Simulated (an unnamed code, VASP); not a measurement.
**BiP in two plane-wave programs**

One calculation is typed for both programs; each brings its own data sets. How far apart do they land? The cell is taken from a series of runs on this material, whose earlier steps may have relaxed, scaled, displaced or heated it; both programs get it as it stands.

Method: plane waves, with VASP 6.6.1 beside it; PBE, in the unnamed code.

The structure was built from a prototype and need not be the compound's stable phase.

## (1) The structure

Symmetry: R-3m, No. 166, trigonal system. The conventional cell has a = 3.983 Å, b = 3.983 Å, c = 10.724 Å, α = 90.00°, β = 90.00°, γ = 120.00°. Bi has 6 P at 2.91 Å nearest. Nearest to P lie 6 Bi at 2.91 Å. As first built, before any earlier steps moved the atoms or strained the cell (in the runner's words): all As replaced by P and Sb replaced by Bi in the R-3m structure of SbAs. Farther neighbours are not listed.

## (2) the unnamed code: relaxation of cell and atoms, PBE

The unnamed code runs on its default PAW (the set named soft_2) files.

The relaxed volume is the usual yardstick between codes: in a stiff, nearly cubic crystal its relative difference is about their pressure difference at one cell divided by the bulk modulus.

The input, input.yaml:

```yaml
crystal:
  lattice:
    - [1.991686339, 1.1499006423, 3.5745298405]
    - [-1.991686339, 1.1499006423, 3.5745298405]
    - [0.0, -2.2998012895, 3.5745298389]
  atoms:
    - { symbol: Bi, position: [0.5, 0.5, 0.5] }
    - { symbol: P, position: [0.0, 0.0, 0.0] }
kpoints:
  mp_grid: { grid: [7, 7, 7] }
scf:
  occupations: { method: fermi_dirac, width: 0.05 }
hamiltonian:
  xc: pbe
output:
  forces: true
  stress: true
relax:
  f_tol: 0.02
  max_steps: 50
  cell: {}
```

On the command line:

```
$ dft run input.yaml --threads 2 --pin off --max-ram 5120MiB --backend cpu --events-out ev --progress --plain --runs-dir out
```

Numbers of over 12 decimals in the logs are rounded to 6 here.

What it wrote:

```text
Engine: dft, x86_64-unknown-linux-gnu
Pseudopotentials: kind: paw
Pseudopotential: Bi, paw, valence charge 15, recommended cutoff 420 eV (normal), Bi.paw
Pseudopotential: P, paw, valence charge 5, recommended cutoff 420 eV (normal), P.paw
Functional definition: PBE
  parameter kappa = 0.804
  parameter beta = 0.066725
  exchange = pbe_x(kappa = kappa, mu = beta*pi^2/3)
  correlation = pbe_c(beta = beta)
Crystal: 2 atoms, lattice volume = 49.119 Å³
Basis set: ecut = 420 eV, 953 PW (Γ), exchange–correlation on 60×60×60 points (8 copies of the dense FFT grid, shifted against one another)
Bands: 14, of which v1, the nominal top of the filled ones, is band 10 counted from 1 (9 counted from 0)
Symmetry: 12 space group operations
Space group: R-3m (ITA 166), of the structure as read, at distance tolerance 3.7e-5 Å
k-points: 44 of 343
Non-local potential: Bi, projectors of the file, l = 0: 2, l = 1: 2, l = 2: 2, l = 3: 2
Non-local potential: P, projectors of the file, l = 0: 2, l = 1: 2, l = 2: 2
PAW form: soft (Blöchl's): semilocal exchange-correlation on the pseudo side does not see the compensation charge
PAW one-centre angular grid: Bi, 590 points (default); XC on 64 Gauss nodes
PAW one-centre angular grid: P, 110 points (default); XC on 64 Gauss nodes
Initial density: superposition of atomic densities (neutral atoms: chi_scale 0, normalization atom), corrected by the library's trained network
Initial wavefunctions: pseudopotential atomic-orbital guess
Functional: x = pbe(κ = 0.804, μ = 0.219515), c = pbe(β = 0.066725)
SCF iter   1: F=—  HF=-13151.971240 eV  |F-HF|=—  |Δ(HF+E_count)|=         —  Δρ=1.46e-3  dr2=1.33e-3  ethr=1.77e-3  ⟨swp⟩=6.5  Hψ=3668  notcnv=0
preconditioner: auto → Kerker (q_TF=auto, 2.349 Å⁻¹)  [metal: Δε(μ)=0.083 eV  Ē_g=18.144 eV  σ=0.050 eV  W_gap=0.39  n_scr=14 (ndim 8)  ℏωp=23.7 eV  f_vac=0.000  D(μ)=0.67/eV (n_scr^D=0)]
SCF iter   2: F=—  HF=-13151.969406 eV  |F-HF|=—  |Δ(HF+E_count)|=   1.83e-3  Δρ=4.64e-4  dr2=1.13e-4  ethr=6.67e-6  ⟨swp⟩=2.7  Hψ=1560  notcnv=0
SCF iter   3: F=—  HF=-13151.969426 eV  |F-HF|=—  |Δ(HF+E_count)|=   1.96e-5  Δρ=1.72e-4  dr2=1.15e-5  ethr=5.66e-7  ⟨swp⟩=2.2  Hψ=789  notcnv=0
SCF iter   4: F=—  HF=-13151.969444 eV  |F-HF|=—  |Δ(HF+E_count)|=   1.89e-5  Δρ=5.06e-5  dr2=1.23e-6  ethr=5.75e-8  ⟨swp⟩=2.7  Hψ=869  notcnv=0
iter 5 did not close the SCF: its close was put off for the readings that it lacked (scf_convergence_deferred on its scf_iter line)
SCF iter   5: F=-13151.969445 eV  HF=-13151.969445 eV  |F-HF|=4.59e-8  |Δ(HF+E_count)|=   7.98e-7  Δρ=1.26e-5  dr2=8.95e-8  ethr=6.14e-9  ⟨swp⟩=2.8  Hψ=1066  notcnv=0
SCF iter   6: F=-13151.969445 eV  HF=-13151.969445 eV  |F-HF|=2.86e-9  |Δ(HF+E_count)|=   6.12e-8  Δρ=2.59e-6  dr2=3.69e-9  ethr=4.48e-10  ⟨swp⟩=3.8  Hψ=2509  notcnv=0
SCF 1 converged in 6 iterations: F = -13151.969445 eV  dr2 = 3.69e-9
  greatest PAW one-centre occupation: 0.989 electrons in one spin orbital (limit 2), on the Bi atom at site 0 (counted from 0), in its partial waves of l = 2
relax step   1: F+E_penalty+E_count = -13151.96944535 eV  Δ(F+E_penalty+E_count) = +0.000e0 eV  max|allowed force component| = 1.052e-30 eV/Å  Δτ_max = 0.0000 Å  P = +0.998 GPa  Ω = 49.119 Å³  (6 SCF iters, dr2 threshold 1.00e-7 eV, accepted)
[...]
relax step   2: F+E_penalty+E_count = -13152.02826897 eV  Δ(F+E_penalty+E_count) = -5.882e-2 eV  max|allowed force component| = 1.006e-28 eV/Å  Δτ_max = 0.0000 Å  P = -0.717 GPa  Ω = 50.535 Å³  energy of the carried Pulay correction = -2.832e-4 eV  (6 SCF iters, dr2 threshold 2.00e-7 eV, accepted)
[...]
relax step   3: F+E_penalty+E_count = -13152.02933764 eV  Δ(F+E_penalty+E_count) = -1.069e-3 eV  max|allowed force component| = 1.315e-31 eV/Å  Δτ_max = 0.0000 Å  P = +0.352 GPa  Ω = 49.779 Å³  energy of the carried Pulay correction = -1.333e-4 eV  (6 SCF iters, dr2 threshold 2.00e-7 eV, accepted)
[...]
relax step   4: F+E_penalty+E_count = -13152.02971054 eV  Δ(F+E_penalty+E_count) = -3.729e-4 eV  max|allowed force component| = 8.415e-30 eV/Å  Δτ_max = 0.0000 Å  P = +0.004 GPa  Ω = 50.019 Å³  energy of the carried Pulay correction = -1.812e-4 eV  (6 SCF iters, dr2 threshold 2.00e-7 eV, accepted)
[...]
relax step   5: F+E_penalty+E_count = -13152.03004712 eV  Δ(F+E_penalty+E_count) = -3.366e-4 eV  max|allowed force component| = 1.696e-29 eV/Å  Δτ_max = 0.0000 Å  P = +0.008 GPa  Ω = 50.019 Å³  stress off target by 2.28e-2 GPa  SCF on the basis re-selected at this cell (its energy is not comparable with the rows above)  (6 SCF iters)
basis re-selected at this cell: Δ(F+E_penalty+E_count) = -3.366e-4 eV, ΔP = +0.005 GPa vs the last step (what re-selecting the basis moved, of the pressure what is left beyond the Pulay correction that the steps carried, after the strain that the cell walked since its last selection, with what the two solves' SCF thresholds leave and, on support functions, any second-order correction that the steps lacked; it is no m [...]
SCF converged after 6 iterations
Free energy (F): -13152.030047 eV
Harris-Foulkes:  -13152.030047 eV  (|F-HF|=0.00e0)
Internal energy: -13152.029803 eV  (E = F + TS)
E sigma→0 (E₀):  -13152.029925 eV
Entropy (-TS):   -0.000244 eV (-0.122 meV/atom)
Fermi energy:    10.015219 eV
--- Per-component energies (eV) ---
  E_band       = -88.491240
  E_kinetic    = 369.940673
  E_local      = -1564.991355  (includes V_loc(G=0)·N_el)
  E_nonlocal   = 595.444052
  E_hartree    = 504.732168
  E_xc         = -212.444362
  E_vxc        = -204.513930  (∫ρ·V_xc dr)
  E_paw        = -11232.505469  (= ΣΔE_a)
  E_vpaw       = -293.834595  (= ΣTr[D̂ρ^β])
  E_aug_tail   = -0.000428  (compensation charges beyond the density's cutoff)
  E_ewald      = -1612.205082
  E_smearing   = -0.000244  (= −TS)
  E_closure    = -0.000000  (closes the sum)
  Σ components = -13152.030047   (vs F -13152.030047, Δ=0.00e0)
--- Forces (eV/Å), atoms counted from 1 ---
  atom   1  Bi     0.00000000     0.00000000     0.00000000
  atom   2  P     -0.00000000     0.00000000    -0.00000000
  max |Σ_I F_I| component: 3.34e-29 eV/Å
--- Stress (GPa, compression-positive) ---
        0.022832       0.000000      -0.000000
        0.000000       0.022832       0.000000
       -0.000000       0.000000      -0.020536
  P = ⅓ Tr σ = 0.0084 GPa (0.084 kbar)
--- Relaxed structure (4 steps of the walk, 4 accepted, 1 SCFs on fresh bases) ---
  F+E_penalty+E_count = -13152.03004712 eV   max|allowed force component| = 1.696e-29 eV/Å   (the final SCF, on the basis selected at the relaxed cell)
  cell:  # Å, volume = 50.0191 Å³
    - [2.067440, 1.193637, 3.378153]
    - [-2.067440, 1.193637, 3.378153]
    - [0, -2.387274, 3.378153]
  atoms:
    - { symbol: Bi, position: [0.500000, 0.500000, 0.5] }
    - { symbol: P, position: [0, 0, 0] }
```

The job ended after 3.6 s (2 threads of Intel Xeon Platinum 8375C at 2.90GHz (Ice Lake), shared host; peak memory 0.41 GiB).

In the SCF lines HF is the Harris–Foulkes energy and dr2 the Hartree energy of the density residual, in eV; the loop may stop once dr2 is under the threshold and the program's other checks hold. Hψ counts applications of the Hamiltonian.

## (3) VASP: relaxation of cell and atoms, PBE

The same cell, functional, mesh and smearing now go to VASP, with its own data sets.

Lines of VASP's logs that name or quote its potential files are left out.

The input, INCAR:

```
SYSTEM = BiP
PREC = Accurate
ENCUT = 600
EDIFF = 1E-6
ISMEAR = -1
SIGMA = 0.05
LREAL = .FALSE.
LASPH = .TRUE.
NELM = 80
ALGO = Normal
ISIF = 3
LWAVE = .FALSE.
LCHARG = .FALSE.
GGA = PE
IBRION = 2
NSW = 70
EDIFFG = -0.02
```

The input, POSCAR:

```
BiP
1.0
    1.9916863390      1.1499006423      3.5745298405
   -1.9916863390      1.1499006423      3.5745298405
    0.0000000000     -2.2998012895      3.5745298389
Bi P
1 1
Direct
    0.5000000000      0.5000000000      0.5000000000
    0.0000000000      0.0000000000      0.0000000000
```

The input, KPOINTS:

```
Automatic mesh
0
G
  7 7 7
  0 0 0
```

The projector-augmented-wave data sets are Bi_d and P (PBE family, release 64).

On the command line:

```
$ mpirun -np 1 vasp_std > vasp.out
```

What it wrote:

```text
[banner, memory and clock lines left out]
POSCAR found type information on POSCAR BiP
 POSCAR found :  2 types and       2 ions
 LDA part: xc-table for (Slater+PW92), standard interpolation
 POSCAR, INCAR and KPOINTS ok, starting setup
 FFT: planning ... GRIDC
 FFT: planning ... GRID_SOFT
 FFT: planning ... GRID
 WAVECAR not read
 entering main loop
N       E                     dE             d eps       ncg     rms          rms(c)
DAV:   1     0.149156578483E+03    0.14916E+03   -0.11431E+04  1232   0.172E+03
DAV:   2     0.182229401446E+01   -0.14733E+03   -0.14528E+03  1280   0.395E+02
DAV:   3    -0.904686029424E+01   -0.10869E+02   -0.10774E+02  1598   0.104E+02
DAV:   4    -0.931681002532E+01   -0.26995E+00   -0.26961E+00  1428   0.179E+01
DAV:   5    -0.932539167786E+01   -0.85817E-02   -0.85813E-02  1686   0.303E+00    0.340E+00
DAV:   6    -0.898274986815E+01    0.34264E+00   -0.12564E+00  1694   0.722E+00    0.189E+00
DAV:   7    -0.899028029225E+01   -0.75304E-02   -0.12205E-01  1382   0.186E+00    0.115E+00
DAV:   8    -0.899169750281E+01   -0.14172E-02   -0.15775E-02  1424   0.128E+00    0.152E-01
DAV:   9    -0.899078689182E+01    0.91061E-03   -0.44283E-03  1772   0.529E-01    0.902E-02
DAV:  10    -0.899083946304E+01   -0.52571E-04   -0.38724E-04  1426   0.160E-01    0.442E-02
DAV:  11    -0.899084560713E+01   -0.61441E-05   -0.57040E-05  1556   0.792E-02    0.406E-03
DAV:  12    -0.899084580269E+01   -0.19556E-06   -0.37044E-06  1478   0.184E-02
   1 F= -.89908458E+01 E0= -.89882624E+01  d E =-.899085E+01
[...]
2 F= -.90290186E+01 E0= -.90277979E+01  d E =-.381728E-01
[...]
3 F= -.90428761E+01 E0= -.90426967E+01  d E =-.520303E-01
[...]
4 F= -.90489789E+01 E0= -.90488141E+01  d E =-.610280E-02
[...]
5 F= -.90511838E+01 E0= -.90510664E+01  d E =-.830767E-02
[...]
6 F= -.90511808E+01 E0= -.90510625E+01  d E =-.830464E-02
       N       E                     dE             d eps       ncg     rms          rms(c)
DAV:   1    -0.905175558775E+01   -0.57552E-03   -0.21217E-02  1478   0.190E+00    0.124E-01
DAV:   2    -0.905135992189E+01    0.39567E-03   -0.87806E-04  1496   0.481E-01    0.650E-02
DAV:   3    -0.905121711616E+01    0.14281E-03   -0.43086E-04  1490   0.370E-01    0.147E-02
DAV:   4    -0.905121923912E+01   -0.21230E-05   -0.40977E-05  1466   0.862E-02    0.492E-03
DAV:   5    -0.905121909960E+01    0.13952E-06   -0.23094E-06   950   0.330E-02
   7 F= -.90512191E+01 E0= -.90510995E+01  d E =-.383106E-04
[... lines that VASP prints between these steps are left out, but for these:]
 ZBRENT: interpolating
 ZBRENT: accuracy reached
 reached required accuracy - stopping structural energy minimisation
```

OUTCAR, selected parts (step 3):

```text
 ion  position               nearest neighbor table
   1  0.500  0.500  0.500-   2 2.91   2 2.91   2 2.91   2 2.91   2 2.91   2 2.91
   2  0.000  0.000  0.000-   1 2.91   1 2.91   1 2.91   1 2.91   1 2.91   1 2.91

----------------------------------------------------------------------------------------

  volume of cell :      49.1192

  direct lattice vectors                    reciprocal lattice vectors
     1.991686339  1.149900642  3.574529840     0.251043545  0.144940059  0.093252357
    -1.991686339  1.149900642  3.574529840    -0.251043545  0.144940059  0.093252357
     0.000000000 -2.299801289  3.574529839     0.000000000 -0.289880117  0.093252357

 Following reciprocal coordinates:
            Coordinates               Weight
  0.000000  0.000000  0.000000      1.000000
  0.142857 -0.000000  0.000000      6.000000
  0.285714  0.000000  0.000000      6.000000
  0.428571  0.000000 -0.000000      6.000000
  0.142857  0.142857  0.000000      6.000000
  0.285714  0.142857  0.000000     12.000000
  0.428571  0.142857 -0.000000     12.000000
 -0.428571  0.142857  0.000000     12.000000
 -0.285714  0.142857  0.000000     12.000000
 -0.142857  0.142857  0.000000      6.000000
  0.285714  0.285714  0.000000      6.000000
  0.428571  0.285714  0.000000     12.000000
 -0.428571  0.285714  0.000000     12.000000
 -0.285714  0.285714  0.000000      6.000000
  0.428571  0.428571 -0.000000      6.000000
 -0.428571  0.428571  0.000000      6.000000
  0.142857  0.142857  0.142857      2.000000
  0.285714  0.142857  0.142857      6.000000
  0.428571  0.142857  0.142857      6.000000
 -0.428571  0.142857  0.142857      6.000000
 -0.285714  0.142857  0.142857      6.000000
 -0.142857  0.142857  0.142857      6.000000
  0.285714  0.285714  0.142857      6.000000
  0.428571  0.285714  0.142857     12.000000
 [... further k-points ...]
   k-points           NKPTS =     44   k-points in BZ     NKDIM =     44   number of bands    NBANDS=     14
[...]
1     -15.9188      2.00000
      2     -15.9140      2.00000
      3     -15.8908      2.00000
      4     -15.8861      2.00000
      5     -15.8859      2.00000
      6      -5.3722      2.00000
      7      -0.4932      2.00000
      8       4.1758      2.00000
      9       4.1773      2.00000
     10       4.3169      2.00000
     11      10.4678      0.00000
     12      10.5353      0.00000
     13      11.8570      0.00000
     14      11.8574      0.00000

 k-point    12 :       0.4286    0.2857    0.0000
  band No.  band energies     occupation
      1     -15.9240      2.00000
      2     -15.9122      2.00000
      3     -15.8927      2.00000
      4     -15.8813      2.00000
      5     -15.8781      2.00000
      6      -4.6358      2.00000
      7      -1.3615      2.00000
      8       2.9785      2.00000
      9       4.0352      2.00000
     10       4.1680      2.00000
     11      10.5673      0.00000
     12      11.4010      0.00000
     13      11.5928      0.00000
     14      12.0493      0.00000

 k-point    13 :      -0.4286    0.2857    0.0000
  band No.  band energies     occupation
      1     -15.9229      2.00000
      2     -15.9017      2.00000
      3     -15.8970      2.00000
      4     -15.8841      2.00000
      5     -15.8783      2.00000
      6      -3.7907      2.00000
      7      -2.5260      2.00000
      8       2.3495      2.00000
      9       4.4072      2.00000
     10       4.6931      2.00000
     11      10.1850      0.00000
     12      10.2702      0.00000
     13      12.4815      0.00000
     14      12.6742      0.00000

 k-point    14 :      -0.2857    0.2857    0.0000
  band No.  band energies     occupation
      1     -15.9170      2.00000
      2     -15.9018      2.00000
      3     -15.8928      2.00000
      4     -15.8891      2.00000
      5     -15.8853      2.00000
      6      -4.2235      2.00000
      7      -2.3528      2.00000
      8       2.6573      2.00000
      9       5.2714      2.00000
     10       5.6005      2.00000
     11       8.8242      0.00000
     12       9.2270      0.00000
     13      12.1157      0.00000
     14      14.9643      0.00000

 [... further k-points ...]

------------------------ aborting loop because EDIFF is reached ----------------------------------------

  FORCE on cell =-STRESS in cart. coord.  units (eV):
  Direction    XX          YY          ZZ          XY          YZ          ZX
  --------------------------------------------------------------------------------------
  augment   121.82193   121.82193   121.81932    -0.00000    -0.00000     0.00000
  -------------------------------------------------------------------------------------
  Total        0.0056732      0.0056732      0.0117449      0.0000000     -0.0000000      0.0000000
  in kB        0.1818492      0.1818492      0.3764734      0.0000000     -0.0000000      0.0000000
  external PRESSURE =       0.2467239 kB  Pullay stress =       0.0000000 kB

 VOLUME and BASIS-vectors are now :
 -----------------------------------------------------------------------------
  energy-cutoff  :      600.00
  volume of cell :       49.98
      direct lattice vectors                 reciprocal lattice vectors
     2.067243947  1.193523848  3.376389727     0.241867923  0.139642510  0.098724780
    -2.067243947  1.193523848  3.376389727    -0.241867923  0.139642510  0.098724780
    -0.000000000 -2.387047700  3.376389725     0.000000000 -0.279285021  0.098724780

 POSITION                                       TOTAL-FORCE (eV/Angst)
 -----------------------------------------------------------------------------------
     -0.00000     -0.00000      5.06458         0.000000     -0.000000      0.000000
      2.06724      1.19352      3.37639        -0.000000      0.000000     -0.000000
 -----------------------------------------------------------------------------------
    total drift:                               -0.000000     -0.000000      0.000000

  FREE ENERGIE OF THE ION-ELECTRON SYSTEM (eV)
  ---------------------------------------------------
  free  energy   TOTEN  =        -9.0512190996 eV

  energy  without entropy=       -9.0509799838  energy(sigma->0) =       -9.05109954

 reached required accuracy - stopping structural energy minimisation

[... 10 further parts left out ...]
```

## (4) Differences

Known differences besides the potentials themselves: the cutoff is 420 eV in the unnamed code and 600 eV in VASP; the unnamed code adds a Pulay correction to the stress that steers its cell, VASP none. Total energies have different zeros and are not compared.

The two programs side by side:

```tsv
quantity	unnamed code	VASP	difference
volume (Å³)	50.02	49.98	+0.07 %
edge a after relaxation, in the typed setting (Å)	4.136	4.135	+0.04 %
```

## (5) What came out

```
difference in volume (relaxation of cell and atoms, PBE) : 0.071 %
```

In words: The difference in volume is 0.071 % (relaxation of cell and atoms, PBE), within the 1.2 % picked in this series as the mark of a large difference, as far as the stopping tolerances let one tell. How closely two codes agree says nothing of how well the functional describes the real material.

[Lines on the potential files, build, host, timing and source positions are cut from VASP's logs without a mark.]

[Logs are printed without paths, hosts, clocks, repeated set-up lines and the standing remarks that a program may print on its own settings, such as how far it seeks lower states.]

[Hosts, paths, dates, database ids (printed as entryN), source tags and the programs' standing remarks are cut or masked in the printed files.]

[VASP runs that did not converge can be left out without a line of their own.]
